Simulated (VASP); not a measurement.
# YMn2SiGe (I4mm) in VASP: single point with PBEsol

Aim: the single point of YMn2SiGe with PBEsol.

All numbers are computed with VASP 6.6.1; they aren't measurements. Logs are shortened: lines on timing, memory, paths and dates and some standing lists are left out, and cuts for length are marked.

## 1. The cell of the first run

It takes space group I4mm (No. 107, tetragonal). The conventional cell has a = 3.907 Å, b = 3.907 Å, c = 10.651 Å, α = 90.00°, β = 90.00°, γ = 90.00°. Y (site symmetry 4mm) has 5 Ge at 3.04 to 4.06 Å and 5 Si at 3.04 to 4.05 Å and 8 Mn at 3.25 to 3.36 Å and 4 Y at 3.91 Å within 4.1 Å. Mn (site symmetry 2mm) has 2 Si at 2.36 Å and 2 Ge at 2.44 Å and 4 Mn at 2.76 Å within 3.1 Å. Si (site symmetry 4mm) has 4 Mn at 2.36 Å and 1 Ge at 2.54 Å and 4 Y at 3.04 Å within 3.1 Å. Ge (site symmetry 4mm) has 4 Mn at 2.44 Å and 1 Si at 2.54 Å and 4 Y at 3.04 Å within 3.2 Å.

## 2. Single point, PBEsol, collinear spin, ferromagnetic start

Input file INCAR:

```
SYSTEM = YMn2SiGe
PREC = Accurate
ENCUT = 520
EDIFF = 1E-6
ISMEAR = -1
SIGMA = 0.1
LREAL = .FALSE.
LASPH = .TRUE.
NELM = 150
ALGO = Normal
ISIF = 2
LWAVE = .FALSE.
LCHARG = .FALSE.
ISPIN = 2
MAGMOM = 0 3.5 3.5 0 0
LORBIT = 11
LMAXMIX = 4
GGA = PS
NBANDS = 40
KPAR = 4
```

Input file KPOINTS:

```
Automatic mesh
0
G
  14 14 14
  0 0 0
```

Input file POSCAR:

```
YMn2SiGe
1.0
   -1.9534820000      1.9534820000      5.3257020000
    1.9534820000     -1.9534820000      5.3257020000
    1.9534820000      1.9534820000     -5.3257020000
Y Mn Si Ge
1 2 1 1
Direct
    0.9976350000      0.9976350000      0.0000000000
    0.7540550000      0.2540550000      0.5000000000
    0.2540550000      0.7540550000      0.5000000000
    0.3776890000      0.3776890000      0.0000000000
    0.6165670000      0.6165670000      0.0000000000
```

Potentials or basis: VASP PAW PBE potentials, release 64 (Y_sv, Mn_pv, Si, Ge_d).

The run is started by

```console
> cat potpaw_PBE.64/Y_sv/POTCAR potpaw_PBE.64/Mn_pv/POTCAR potpaw_PBE.64/Si/POTCAR potpaw_PBE.64/Ge_d/POTCAR > POTCAR
> mpirun -np 4 vasp_std > vasp.out
```

OUTCAR:

```text
SYSTEM = YMn2SiGe
   PREC = Accurate
   ENCUT = 520
   EDIFF = 1E-6
   ISMEAR = -1
   LREAL = .FALSE.
   LASPH = .TRUE.
   NELM = 150
   ISIF = 2
   ISPIN = 2
   LORBIT = 11
   GGA = PS

 ion  position               nearest neighbor table
   1  0.998  0.998  0.000-   5 3.04   5 3.04   5 3.04   5 3.04   4 3.04   4 3.04   4 3.04   4 3.04
                             2 3.25   2 3.25   3 3.25   3 3.25   2 3.36   3 3.36   2 3.36   3 3.36
   2  0.754  0.254  0.500-   4 2.36   4 2.36   5 2.44   5 2.44   3 2.76   3 2.76   3 2.76   3 2.76
                             1 3.25   1 3.25   1 3.36   1 3.36
   3  0.254  0.754  0.500-   4 2.36   4 2.36   5 2.44   5 2.44   2 2.76   2 2.76   2 2.76   2 2.76
                             1 3.25   1 3.25   1 3.36   1 3.36
   4  0.378  0.378  0.000-   2 2.36   3 2.36   3 2.36   2 2.36   5 2.54   1 3.04   1 3.04   1 3.04
                             1 3.04
   5  0.617  0.617  0.000-   3 2.44   2 2.44   2 2.44   3 2.44   4 2.54   1 3.04   1 3.04   1 3.04
                             1 3.04

  LATTYP: Found a body centered tetragonal cell.
 ALAT       =     3.9069640000
 C/A-ratio  =     2.7262611071

  Lattice vectors:

 A1 = (  -1.9534820000,   1.9534820000,   5.3257020000)
 A2 = (   1.9534820000,  -1.9534820000,   5.3257020000)
 A3 = (   1.9534820000,   1.9534820000,  -5.3257020000)

Analysis of symmetry for initial positions (statically):
=====================================================================
 Subroutine PRICEL returns:
 Original cell was already a primitive cell.

 Routine SETGRP: Setting up the symmetry group for a
 body centered tetragonal supercell.

 Subroutine GETGRP returns: Found  8 space group operations
 (whereof  8 operations were pure point group operations)
 out of a pool of 16 trial point group operations.

The static configuration has the point symmetry C_4v.

Analysis of symmetry for dynamics (positions and initial velocities):
=====================================================================
 Subroutine PRICEL returns:
 Original cell was already a primitive cell.

 Routine SETGRP: Setting up the symmetry group for a
 body centered tetragonal supercell.

 Subroutine GETGRP returns: Found  8 space group operations
 (whereof  8 operations were pure point group operations)
 out of a pool of 16 trial point group operations.

The dynamic configuration has the point symmetry C_4v.

Analysis of structural, dynamic, and magnetic symmetry:
=====================================================================
 Subroutine PRICEL returns:
 Original cell was already a primitive cell.

 Routine SETGRP: Setting up the symmetry group for a
 body centered tetragonal supercell.

 Subroutine GETGRP returns: Found  8 space group operations
 (whereof  8 operations were pure point group operations)
 out of a pool of 16 trial point group operations.

The overall configuration has the point symmetry C_4v.

 Subroutine INISYM returns: Found  8 space group operations
 (whereof  8 operations are pure point group operations),
 and found     1 'primitive' translations

----------------------------------------------------------------------------------------

                                     Primitive cell

  volume of cell :      81.2935

  direct lattice vectors                    reciprocal lattice vectors
    -1.953482000  1.953482000  5.325702000     0.000000000  0.255953216  0.093884337
     1.953482000 -1.953482000  5.325702000     0.255953216  0.000000000  0.093884337
     1.953482000  1.953482000 -5.325702000     0.255953216  0.255953216  0.000000000

  length of vectors
     5.999607124  5.999607124  5.999607124     0.272628534  0.272628534  0.361972509

  position of ions in fractional coordinates (direct lattice)
     0.997635000  0.997635000  0.000000000
     0.754055000  0.254055000  0.500000000
     0.254055000  0.754055000  0.500000000
     0.377689000  0.377689000  0.000000000
     0.616567000  0.616567000  0.000000000

  ion indices of the primitive-cell ions
[... 37 lines left out ...]
  0.142857  0.000000 -0.000000      8.000000
  0.214286 -0.000000  0.000000      8.000000
  0.285714  0.000000 -0.000000      8.000000
  0.357143 -0.000000  0.000000      8.000000
[... 16 lines left out ...]
  0.214286  0.142857  0.000000     16.000000
  0.285714  0.142857 -0.000000     16.000000
 [... further k-points ...]
   k-points           NKPTS =    244   k-points in BZ     NKDIM =    244   number of bands    NBANDS=     40
   number of dos      NEDOS =    301   number of ions     NIONS =      5
   total plane-waves  NPLWV = 110592
   dimension x,y,z NGX =    48 NGY =   48 NGZ =   48
   dimension x,y,z NGXF=    96 NGYF=   96 NGZF=   96
   ions per type =               1   2   1   1
   NGX,Y,Z   is equivalent  to a cutoff of  13.30, 13.30, 13.30 a.u.
   NGXF,Y,Z  is equivalent  to a cutoff of  26.60, 26.60, 26.60 a.u.
 SYSTEM =  YMn2SiGe
   PREC   = accura    normal or accurate (medium, high low for compatibility)
   ISTART =      0    job   : 0-new  1-cont  2-samecut
   ICHARG =      2    charge: 1-file 2-atom 10-const
   ISPIN  =      2    spin polarized calculation?
   LNONCOLLINEAR =      F non collinear calculations
   LSORBIT =      F    spin-orbit coupling
   LASPH  =      T    aspherical Exc in radial PAW
   ENCUT  =  520.0 eV  38.22 Ry    6.18 a.u.  11.16 11.16 11.16*2*pi/ulx,y,z
   NELM   =    150;   NELMIN=  2; NELMDL= -5     # of ELM steps
   EDIFF  = 0.1E-05   stopping-criterion for ELM
   LREAL  =      F    real-space projection
   EDIFFG = 0.1E-04   stopping-criterion for IOM
   NSW    =      0    number of steps for IOM
   IBRION =     -1    ionic relax: 0-MD 1-quasi-New 2-CG
   NFREE  =      0    steps in history (QN), initial steepest desc. (CG)
   ISIF   =      2    stress and relaxation
   ISYM   =      2    0-nonsym 1-usesym 2-fastsym
   POTIM  = 0.5000    time-step for ionic-motion
   TEBEG  =    0.0;   TEEND  =   0.0 temperature during run
   PSTRESS=    0.0 pullay stress
   NELECT =      55.0000    total number of electrons
   NUPDOWN=      -1.0000    fix difference up-down
   EMIN   =  10.00;   EMAX   =-10.00  energy-range for DOS
   EFERMI =   0.00;   METHOD = LEGACY
   ISMEAR =    -1;   SIGMA  =   0.10  broadening in eV -4-tet -1-fermi 0-gaus
   EFERMI_NEDOS =   21; number of points for ismear=-14 and -15
   IALGO  =     38    algorithm
   IMIX   =      4    mixing-type and parameters
     AMIX     =   0.40;   BMIX     =  1.00
     AMIX_MAG =   1.60;   BMIX_MAG =  1.00
  volume/ion in A,a.u.               =      16.26       109.72
  Fermi-wavevector in a.u.,A,eV,Ry     =   1.437178  2.715872 28.102562  2.065480
  Thomas-Fermi vector in A             =   2.556284
   LORBIT       =     11    0 simple, 1 ext, 2 COOP (PROOUT), +10 PAW based schemes
   GGA     = PS    functional components
   LHFCALC =     F    Hartree Fock is set to
   AEXX    =    0.0000 exact exchange contribution
   IVDW    =     0    specifies the selected vdW correction
   LEPSILON=     F    determine dielectric tensor
   LRPA    =     F    only Hartree local field effects (RPA)
 spin polarized calculation
  energy-cutoff  :      520.00
  volume of cell :       81.29
 maximum number of plane-waves:      2212
 NGX is ok and might be reduce to    48
   NGX = 23   NGY = 23   NGZ = 23

 number of electron      55.0000003 magnetization       3.8099372

 Free energy of the ion-electron system (eV)
  ---------------------------------------------------
  ext. energy  EPLUGINS =         0.00000000
  ---------------------------------------------------
  free energy    TOTEN  =       -39.89060948 eV

  energy without entropy =      -39.79256487  energy(sigma->0) =      -39.84158717

 E-fermi :   7.0430     XC(G=0): -11.7855

 val. band max:        7.0424514760   @ k =  -0.1429  -0.2143   0.0714
 cond. band min:       7.0431667799   @ k =  -0.0714  -0.3571   0.0714
 fundamental gap:      0.0007153039
 Fermi energy:         7.0429965119

 spin component 1

 k-point     1 :       0.0000    0.0000    0.0000
  band No.  band energies     occupation
      1     -41.5402      1.00000
      2     -41.5402      1.00000
      3     -41.4801      1.00000
      4     -41.4515      1.00000
      5     -41.4159      1.00000
      6     -41.4159      1.00000
[... 997 lines left out ...]
     38      13.0939      0.00000
     39      13.8594      0.00000

 [... further k-points ...]

 spin component 2

 k-point     1 :       0.0000    0.0000    0.0000
  band No.  band energies     occupation
      1     -39.4445      1.00000
      2     -39.4445      1.00000
      3     -39.3654      1.00000
      4     -39.3333      1.00000
      5     -39.3072      1.00000
      6     -39.3072      1.00000
[... 997 lines left out ...]
     38      13.2691      0.00000
     39      14.1386      0.00000

 [... further k-points ...]

 [bands above 39 left out]

------------------------ aborting loop because EDIFF is reached ----------------------------------------

  FORCE on cell =-STRESS in cart. coord.  units (eV):
  Direction    XX          YY          ZZ          XY          YZ          ZX
  --------------------------------------------------------------------------------------
  -------------------------------------------------------------------------------------
  Total       -2.4293996     -2.4293996     -2.7492774      0.0000000      0.0000000      0.0000000
  in kB      -47.8799678    -47.8799678    -54.1843004      0.0000000      0.0000000      0.0000000
  external PRESSURE =     -49.9814120 kB  Pullay stress =       0.0000000 kB

 VOLUME and BASIS-vectors are now :
 -----------------------------------------------------------------------------
  energy-cutoff  :      520.00
  volume of cell :       81.29
      direct lattice vectors                 reciprocal lattice vectors
    -1.953482000  1.953482000  5.325702000     0.000000000  0.255953216  0.093884337
     1.953482000 -1.953482000  5.325702000     0.255953216  0.000000000  0.093884337
     1.953482000  1.953482000 -5.325702000     0.255953216  0.255953216  0.000000000

 POSITION                                       TOTAL-FORCE (eV/Angst)
 -----------------------------------------------------------------------------------
      0.00000      0.00000     10.62621         0.000000      0.000000     -0.041622
      0.00000      1.95348      2.70604         0.000000      0.000000     -0.055680
      1.95348      0.00000      2.70604         0.000000      0.000000     -0.055680
      0.00000      0.00000      4.02292         0.000000      0.000000     -0.119940
      0.00000      0.00000      6.56730        -0.000000     -0.000000      0.272924
 -----------------------------------------------------------------------------------
    total drift:                               -0.000001     -0.000001      0.000500

  FREE ENERGIE OF THE ION-ELECTRON SYSTEM (eV)
  ---------------------------------------------------
  free  energy   TOTEN  =       -39.8906094803 eV

  energy  without entropy=      -39.7925648681  energy(sigma->0) =      -39.84158717

 total charge

# of ion       s       p       d       f       tot
--------------------------------------------------
    1        2.175   6.361   1.020   0.038   9.594
    2        0.322   6.316   5.141   0.000  11.779
    3        0.322   6.316   5.141   0.000  11.779
    4        0.762   0.940   0.000   0.000   1.703
    5        1.115   1.384  10.057   0.000  12.557
--------------------------------------------------
tot          4.696  21.318  21.359   0.038  47.411

 magnetization (x)

# of ion       s       p       d       f       tot
--------------------------------------------------
    1       -0.008  -0.020  -0.068  -0.001  -0.097
    2        0.011   0.016   1.990   0.000   2.017
    3        0.011   0.016   1.990   0.000   2.017
    4       -0.013  -0.060   0.000   0.000  -0.073
    5       -0.012  -0.084   0.013   0.000  -0.083
--------------------------------------------------
tot         -0.011  -0.133   3.926  -0.001   3.781
```

Wall time 9.7 min (4 MPI ranks of AMD EPYC 9R45 (Zen 5), shared host); peak memory 1.4 GiB.

What came out:

```yaml
Free_energy: -39.8906 eV
Pressure: -5.0 GPa
Largest_force: 0.273 eV/Å
Net_moment: 3.81 μB per cell
Site_moments: Y -0.10; Mn +2.02; Si -0.07; Ge -0.08 μB
Valence_electrons_inside_the_program's_atomic_spheres: Y 9.59; Mn 11.78; Si 1.70; Ge 12.56
```

Forces in eV/Å, atoms in the order of the input:
```
Y    0.000  0.000 -0.042
Mn   0.000  0.000 -0.056
Mn   0.000  0.000 -0.056
Si   0.000  0.000 -0.120
Ge   0.000  0.000  0.273
```

Stress tensor (GPa, compression positive):
```
-4.79  0.00  0.00
 0.00 -4.79  0.00
 0.00  0.00 -5.42
```

Levels at points of the mesh, in eV from the Fermi level:
Spin up:
```csv
k point,band 28,band 29,band 30,band 31,band 32,band 33
"(0.00, 0.00, 0.00)",-0.36,-0.36,-0.33,0.64,2.32,2.32
"(0.50, 0.00, 0.00)",-1.27,-1.01,0.18,1.31,1.53,3.00
"(0.50, 0.50, 0.00)",-1.16,-0.84,-0.72,0.81,0.99,2.46
"(0.50, 0.50, 0.50)",-0.01,-0.01,0.64,1.02,2.83,2.83
```
Spin down:
| k point | band 24 | band 25 | band 26 | band 27 | band 28 | band 29 |
| --- | --- | --- | --- | --- | --- | --- |
| (0.00, 0.00, 0.00) | -0.95 | -0.43 | 0.00 | 0.43 | 1.02 | 1.02 |
| (0.50, 0.00, 0.00) | -0.46 | -0.05 | 0.06 | 0.22 | 0.47 | 0.67 |
| (0.50, 0.50, 0.00) | -0.84 | -0.82 | -0.65 | 0.75 | 0.88 | 1.14 |
| (0.50, 0.50, 0.50) | -1.18 | -1.18 | -0.47 | 1.45 | 1.45 | 1.89 |

Caveat: the cell stands under tension; the PAW data sets were made with another functional, which shifts forces and pressure a little.
